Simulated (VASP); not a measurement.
# Be5Au (F-43m) in VASP: single point with PBEsol

Aim: the single point of Be5Au with PBEsol.

Program: VASP 6.6.1. These are calculated values, not measurements. Logs are shortened: lines on timing, memory, paths and dates and some standing lists are left out, and cuts for length are marked.

**1. The cell of the first run**

The structure is cubic, space group F-43m (No. 216). Conventional cell: a = 6.097 Å, b = 6.097 Å, c = 6.097 Å, α = 90.00°, β = 90.00°, γ = 90.00°. Be (site symmetry 3m) has 9 Be at 2.16 to 2.53 Å and 3 Au at 2.53 Å within 2.9 Å. Within 3.3 Å of Be (site symmetry -43m) lie 12 Be at 2.53 Å and 4 Au at 2.64 Å. Within 3.3 Å of Au (site symmetry -43m) lie 16 Be at 2.53 to 2.64 Å.

**2. Single point, PBEsol**

INCAR

```
ALGO     = Normal         # electronic algorithm
EDIFF    = 1E-6           # SCF threshold, eV
ENCUT    = 600            # plane-wave cutoff, eV
GGA      = PS             # functional
GGA_COMPAT= F            
ISIF     = 2              # what is computed and relaxed
ISMEAR   = 1              # smearing method
LASPH    = T              # aspherical terms in the spheres
LCHARG   = T              # write CHGCAR
LELF     = T              # ELF
LREAL    = F              # projectors in reciprocal space
LVHAR    = T            
LWAVE    = F              # write WAVECAR
NBANDS   = 20             # bands
NELM     = 120            # most SCF steps
PREC     = Accurate       # precision mode
SIGMA    = 0.05           # smearing width, eV
```

KPOINTS

```
k-points
0
Gamma
  7 7 7
```

POSCAR

```
Be5Au
1.0
    0.0000000000      3.0485000000      3.0485000000
    3.0485000000      0.0000000000      3.0485000000
    3.0485000000      3.0485000000      0.0000000000
Be Au
5 1
Direct
    0.6250000000      0.6250000000      0.6250000000
    0.1250000000      0.6250000000      0.6250000000
    0.6250000000      0.6250000000      0.1250000000
    0.6250000000      0.1250000000      0.6250000000
    0.2500000000      0.2500000000      0.2500000000
    0.0000000000      0.0000000000      0.0000000000
```

Potentials or basis: VASP PAW PBE potentials, release 64 (Be, Au).

The run is started by

```
$ cat potpaw_PBE.64/Be/POTCAR potpaw_PBE.64/Au/POTCAR > POTCAR
$ mpirun -np 1 vasp_std > vasp.out
```

OUTCAR:

```text
EDIFF = 1E-6
   ENCUT = 600
   GGA = PS
   ISIF = 2
   ISMEAR = 1
   LASPH = T
   LREAL = F
   NELM = 120
   PREC = Accurate

 ion  position               nearest neighbor table
   1  0.625  0.625  0.625-   2 2.16   3 2.16   4 2.16   3 2.16   4 2.16   2 2.16   6 2.53   6 2.53
                             6 2.53
   2  0.125  0.625  0.625-   1 2.16   3 2.16   4 2.16   1 2.16   3 2.16   4 2.16   6 2.53   6 2.53
                             6 2.53
   3  0.625  0.625  0.125-   1 2.16   1 2.16   2 2.16   4 2.16   4 2.16   2 2.16   6 2.53   6 2.53
                             6 2.53
   4  0.625  0.125  0.625-   1 2.16   3 2.16   1 2.16   2 2.16   3 2.16   2 2.16   6 2.53   6 2.53
                             6 2.53
   5  0.250  0.250  0.250-   6 2.64   6 2.64   6 2.64   6 2.64
   6  0.000  0.000  0.000-   1 2.53   3 2.53   1 2.53   3 2.53   2 2.53   4 2.53   2 2.53   3 2.53
                             4 2.53   1 2.53   2 2.53   4 2.53   5 2.64   5 2.64   5 2.64   5 2.64

  LATTYP: Found a face centered cubic cell.
 ALAT       =     6.0970000000

  Lattice vectors:

 A1 = (   0.0000000000,   3.0485000000,   3.0485000000)
 A2 = (   3.0485000000,   0.0000000000,   3.0485000000)
 A3 = (   3.0485000000,   3.0485000000,   0.0000000000)

Analysis of symmetry for initial positions (statically):
=====================================================================
 Subroutine PRICEL returns:
 Original cell was already a primitive cell.

 Routine SETGRP: Setting up the symmetry group for a
 face centered cubic supercell.

 Subroutine GETGRP returns: Found 24 space group operations
 (whereof 24 operations were pure point group operations)
 out of a pool of 48 trial point group operations.

The static configuration has the point symmetry T_d .

Analysis of symmetry for dynamics (positions and initial velocities):
=====================================================================
 Subroutine PRICEL returns:
 Original cell was already a primitive cell.

 Routine SETGRP: Setting up the symmetry group for a
 face centered cubic supercell.

 Subroutine GETGRP returns: Found 24 space group operations
 (whereof 24 operations were pure point group operations)
 out of a pool of 48 trial point group operations.

The dynamic configuration has the point symmetry T_d .

 Subroutine INISYM returns: Found 24 space group operations
 (whereof 24 operations are pure point group operations),
 and found     1 'primitive' translations

----------------------------------------------------------------------------------------

                                     Primitive cell

  volume of cell :      56.6616

  direct lattice vectors                    reciprocal lattice vectors
     0.000000000  3.048500000  3.048500000    -0.164015089  0.164015089  0.164015089
     3.048500000  0.000000000  3.048500000     0.164015089 -0.164015089  0.164015089
     3.048500000  3.048500000  0.000000000     0.164015089  0.164015089 -0.164015089

  length of vectors
     4.311230045  4.311230045  4.311230045     0.284082468  0.284082468  0.284082468

  position of ions in fractional coordinates (direct lattice)
     0.625000000  0.625000000  0.625000000
     0.125000000  0.625000000  0.625000000
     0.625000000  0.625000000  0.125000000
     0.625000000  0.125000000  0.625000000
     0.250000000  0.250000000  0.250000000
     0.000000000  0.000000000  0.000000000

  ion indices of the primitive-cell ions
   primitive index   ion index
                 1           1
                 2           2
                 3           3
                 4           4
                 5           5
                 6           6

----------------------------------------------------------------------------------------

 KPOINTS: k-points

Automatic generation of k-mesh.
 Grid dimensions read from file:
 generate k-points for:    7    7    7

 Generating k-lattice:

  Cartesian coordinates                     Fractional coordinates (reciprocal lattice)
    -0.023430727  0.023430727  0.023430727     0.142857143  0.000000000  0.000000000
     0.023430727 -0.023430727  0.023430727     0.000000000  0.142857143  0.000000000
     0.023430727  0.023430727 -0.023430727     0.000000000  0.000000000  0.142857143

  Length of vectors
     0.040583210  0.040583210  0.040583210

  Shift w.r.t. Gamma in fractional coordinates (k-lattice)
     0.000000000  0.000000000  0.000000000

 Subroutine IBZKPT returns following result:
 ===========================================

 Found     20 irreducible k-points:

 Following reciprocal coordinates:
            Coordinates               Weight
  0.000000  0.000000  0.000000      1.000000
  0.142857  0.000000  0.000000      8.000000
  0.285714  0.000000  0.000000      8.000000
  0.428571  0.000000  0.000000      8.000000
  0.142857  0.142857  0.000000      6.000000
  0.285714  0.142857  0.000000     24.000000
[... 12 lines left out ...]
 -0.428571  0.428571  0.142857     24.000000
 -0.285714  0.428571  0.142857     24.000000
   k-points           NKPTS =     20   k-points in BZ     NKDIM =     20   number of bands    NBANDS=     20
   number of dos      NEDOS =    301   number of ions     NIONS =      6
   total plane-waves  NPLWV =  46656
   dimension x,y,z NGX =    36 NGY =   36 NGZ =   36
   dimension x,y,z NGXF=    72 NGYF=   72 NGZF=   72
   ions per type =               5   1
   NGX,Y,Z   is equivalent  to a cutoff of  13.88, 13.88, 13.88 a.u.
   NGXF,Y,Z  is equivalent  to a cutoff of  27.76, 27.76, 27.76 a.u.
 SYSTEM =  unknown system
   PREC   = accura    normal or accurate (medium, high low for compatibility)
   ISTART =      0    job   : 0-new  1-cont  2-samecut
   ICHARG =      2    charge: 1-file 2-atom 10-const
   ISPIN  =      1    spin polarized calculation?
   LNONCOLLINEAR =      F non collinear calculations
   LSORBIT =      F    spin-orbit coupling
   LASPH  =      T    aspherical Exc in radial PAW
   ENCUT  =  600.0 eV  44.10 Ry    6.64 a.u.   8.61  8.61  8.61*2*pi/ulx,y,z
   NELM   =    120;   NELMIN=  2; NELMDL= -5     # of ELM steps
   EDIFF  = 0.1E-05   stopping-criterion for ELM
   LREAL  =      F    real-space projection
   EDIFFG = 0.1E-04   stopping-criterion for IOM
   NSW    =      0    number of steps for IOM
   IBRION =     -1    ionic relax: 0-MD 1-quasi-New 2-CG
   NFREE  =      0    steps in history (QN), initial steepest desc. (CG)
   ISIF   =      2    stress and relaxation
   ISYM   =      2    0-nonsym 1-usesym 2-fastsym
   POTIM  = 0.5000    time-step for ionic-motion
   TEBEG  =    0.0;   TEEND  =   0.0 temperature during run
   PSTRESS=    0.0 pullay stress
   NELECT =      21.0000    total number of electrons
   NUPDOWN=      -1.0000    fix difference up-down
   EMIN   =  10.00;   EMAX   =-10.00  energy-range for DOS
   EFERMI =   0.00;   METHOD = LEGACY
   ISMEAR =     1;   SIGMA  =   0.05  broadening in eV -4-tet -1-fermi 0-gaus
   EFERMI_NEDOS =   21; number of points for ismear=-14 and -15
   IALGO  =     38    algorithm
   IMIX   =      4    mixing-type and parameters
     AMIX     =   0.40;   BMIX     =  1.00
     AMIX_MAG =   1.60;   BMIX_MAG =  1.00
  volume/ion in A,a.u.               =       9.44        63.73
  Fermi-wavevector in a.u.,A,eV,Ry     =   1.175940  2.222204 18.814602  1.382834
  Thomas-Fermi vector in A             =   2.312312
   LORBIT       =      0    0 simple, 1 ext, 2 COOP (PROOUT), +10 PAW based schemes
   GGA     = PS    functional components
   LHFCALC =     F    Hartree Fock is set to
   AEXX    =    0.0000 exact exchange contribution
   IVDW    =     0    specifies the selected vdW correction
   LEPSILON=     F    determine dielectric tensor
   LRPA    =     F    only Hartree local field effects (RPA)
 non-spin polarized calculation
 Methfessel and Paxton  Order N= 1 SIGMA  =   0.05
  energy-cutoff  :      600.00
  volume of cell :       56.66
 maximum number of plane-waves:      1917
   NGX = 17   NGY = 17   NGZ = 17

 number of electron      20.9999999 magnetization

 Free energy of the ion-electron system (eV)
  ---------------------------------------------------
  ext. energy  EPLUGINS =         0.00000000
  ---------------------------------------------------
  free energy    TOTEN  =       -24.61853078 eV

  energy without entropy =      -24.61711454  energy(sigma->0) =      -24.61805870

 E-fermi :   8.5800     XC(G=0): -11.2942

 val. band max:        8.5773860886   @ k =  -0.1429   0.1429   0.0000
 cond. band min:       8.7739188636   @ k =  -0.4286   0.2857   0.1429
 fundamental gap:      0.1965327750
 Fermi energy:         8.5799511433

 k-point     1 :       0.0000    0.0000    0.0000
  band No.  band energies     occupation
      1      -3.2240      2.00000
      2       1.1343      2.00000
      3       1.1343      2.00000
      4       1.1343      2.00000
      5       1.5985      2.00000
      6       1.5985      2.00000
[... 12 lines left out ...]
     19      13.2763      0.00000
     20      14.6433      0.00000

 k-point     2 :       0.1429    0.0000    0.0000
  band No.  band energies     occupation
      1      -3.0072      2.00000
      2       1.0180      2.00000
      3       1.1836      2.00000
      4       1.1836      2.00000
      5       1.6200      2.00000
      6       1.6200      2.00000
[... 12 lines left out ...]
     19      14.3305      0.00000
     20      15.8541      0.00000
[... 373 lines left out ...]
      3       0.6792      2.00000
      4       1.4749      2.00000
      5       2.0049      2.00000
      6       2.1051      2.00000
[... 12 lines left out ...]
     19      16.5294      0.00000
     20      17.1824      0.00000

 k-point    20 :      -0.2857    0.4286    0.1429
  band No.  band energies     occupation
      1      -0.0566      2.00000
      2       0.0686      2.00000
      3       0.5763      2.00000
      4       1.0833      2.00000
      5       1.8966      2.00000
      6       2.1162      2.00000
[... 12 lines left out ...]
     19      16.7394      0.00000
     20      18.0801      0.00000

------------------------ aborting loop because EDIFF is reached ----------------------------------------

  FORCE on cell =-STRESS in cart. coord.  units (eV):
  Direction    XX          YY          ZZ          XY          YZ          ZX
  --------------------------------------------------------------------------------------
  -------------------------------------------------------------------------------------
  Total       -0.5898107     -0.5898107     -0.5898107      0.0000000      0.0000000     -0.0000000
  in kB      -16.6776413    -16.6776413    -16.6776413      0.0000000      0.0000000     -0.0000000
  external PRESSURE =     -16.6776413 kB  Pullay stress =       0.0000000 kB

 VOLUME and BASIS-vectors are now :
 -----------------------------------------------------------------------------
  energy-cutoff  :      600.00
  volume of cell :       56.66
      direct lattice vectors                 reciprocal lattice vectors
     0.000000000  3.048500000  3.048500000    -0.164015089  0.164015089  0.164015089
     3.048500000  0.000000000  3.048500000     0.164015089 -0.164015089  0.164015089
     3.048500000  3.048500000  0.000000000     0.164015089  0.164015089 -0.164015089

 POSITION                                       TOTAL-FORCE (eV/Angst)
 -----------------------------------------------------------------------------------
      3.81063      3.81063      3.81063        -0.034382     -0.034382     -0.034382
      3.81063      2.28638      2.28638        -0.034382      0.034382      0.034382
      2.28638      2.28638      3.81063         0.034382      0.034382     -0.034382
      2.28638      3.81063      2.28638         0.034382     -0.034382      0.034382
      1.52425      1.52425      1.52425        -0.000000     -0.000000     -0.000000
      0.00000      0.00000      0.00000        -0.000000     -0.000000     -0.000000
 -----------------------------------------------------------------------------------
    total drift:                               -0.000000     -0.000000     -0.000000

  FREE ENERGIE OF THE ION-ELECTRON SYSTEM (eV)
  ---------------------------------------------------
  free  energy   TOTEN  =       -24.6185307821 eV

  energy  without entropy=      -24.6171145413  energy(sigma->0) =      -24.61805870
```

Wall time 35 s (1 thread of AMD EPYC 7R43 (Zen 3), shared host); peak memory 0.17 GiB.

What came out:

```yaml
Free_energy: -24.6185 eV
Pressure: -1.7 GPa
Band_gap_on_the_k_mesh: zero (an odd number of electrons rules out a gap without spin polarisation)
```

Levels at points of the mesh, in eV from the Fermi level:
```csv
k point,band 7,band 8,band 9,band 10,band 11,band 12,band 13,band 14,band 15,band 16
"(0.00, 0.00, 0.00)",-4.35,-1.43,-1.43,-1.43,1.48,1.77,1.77,1.77,3.62,3.62
```

Caveat: the PAW data sets were made with another functional, which shifts forces and pressure a little; spin-orbit coupling is left out, which moves the levels of the heavy elements.
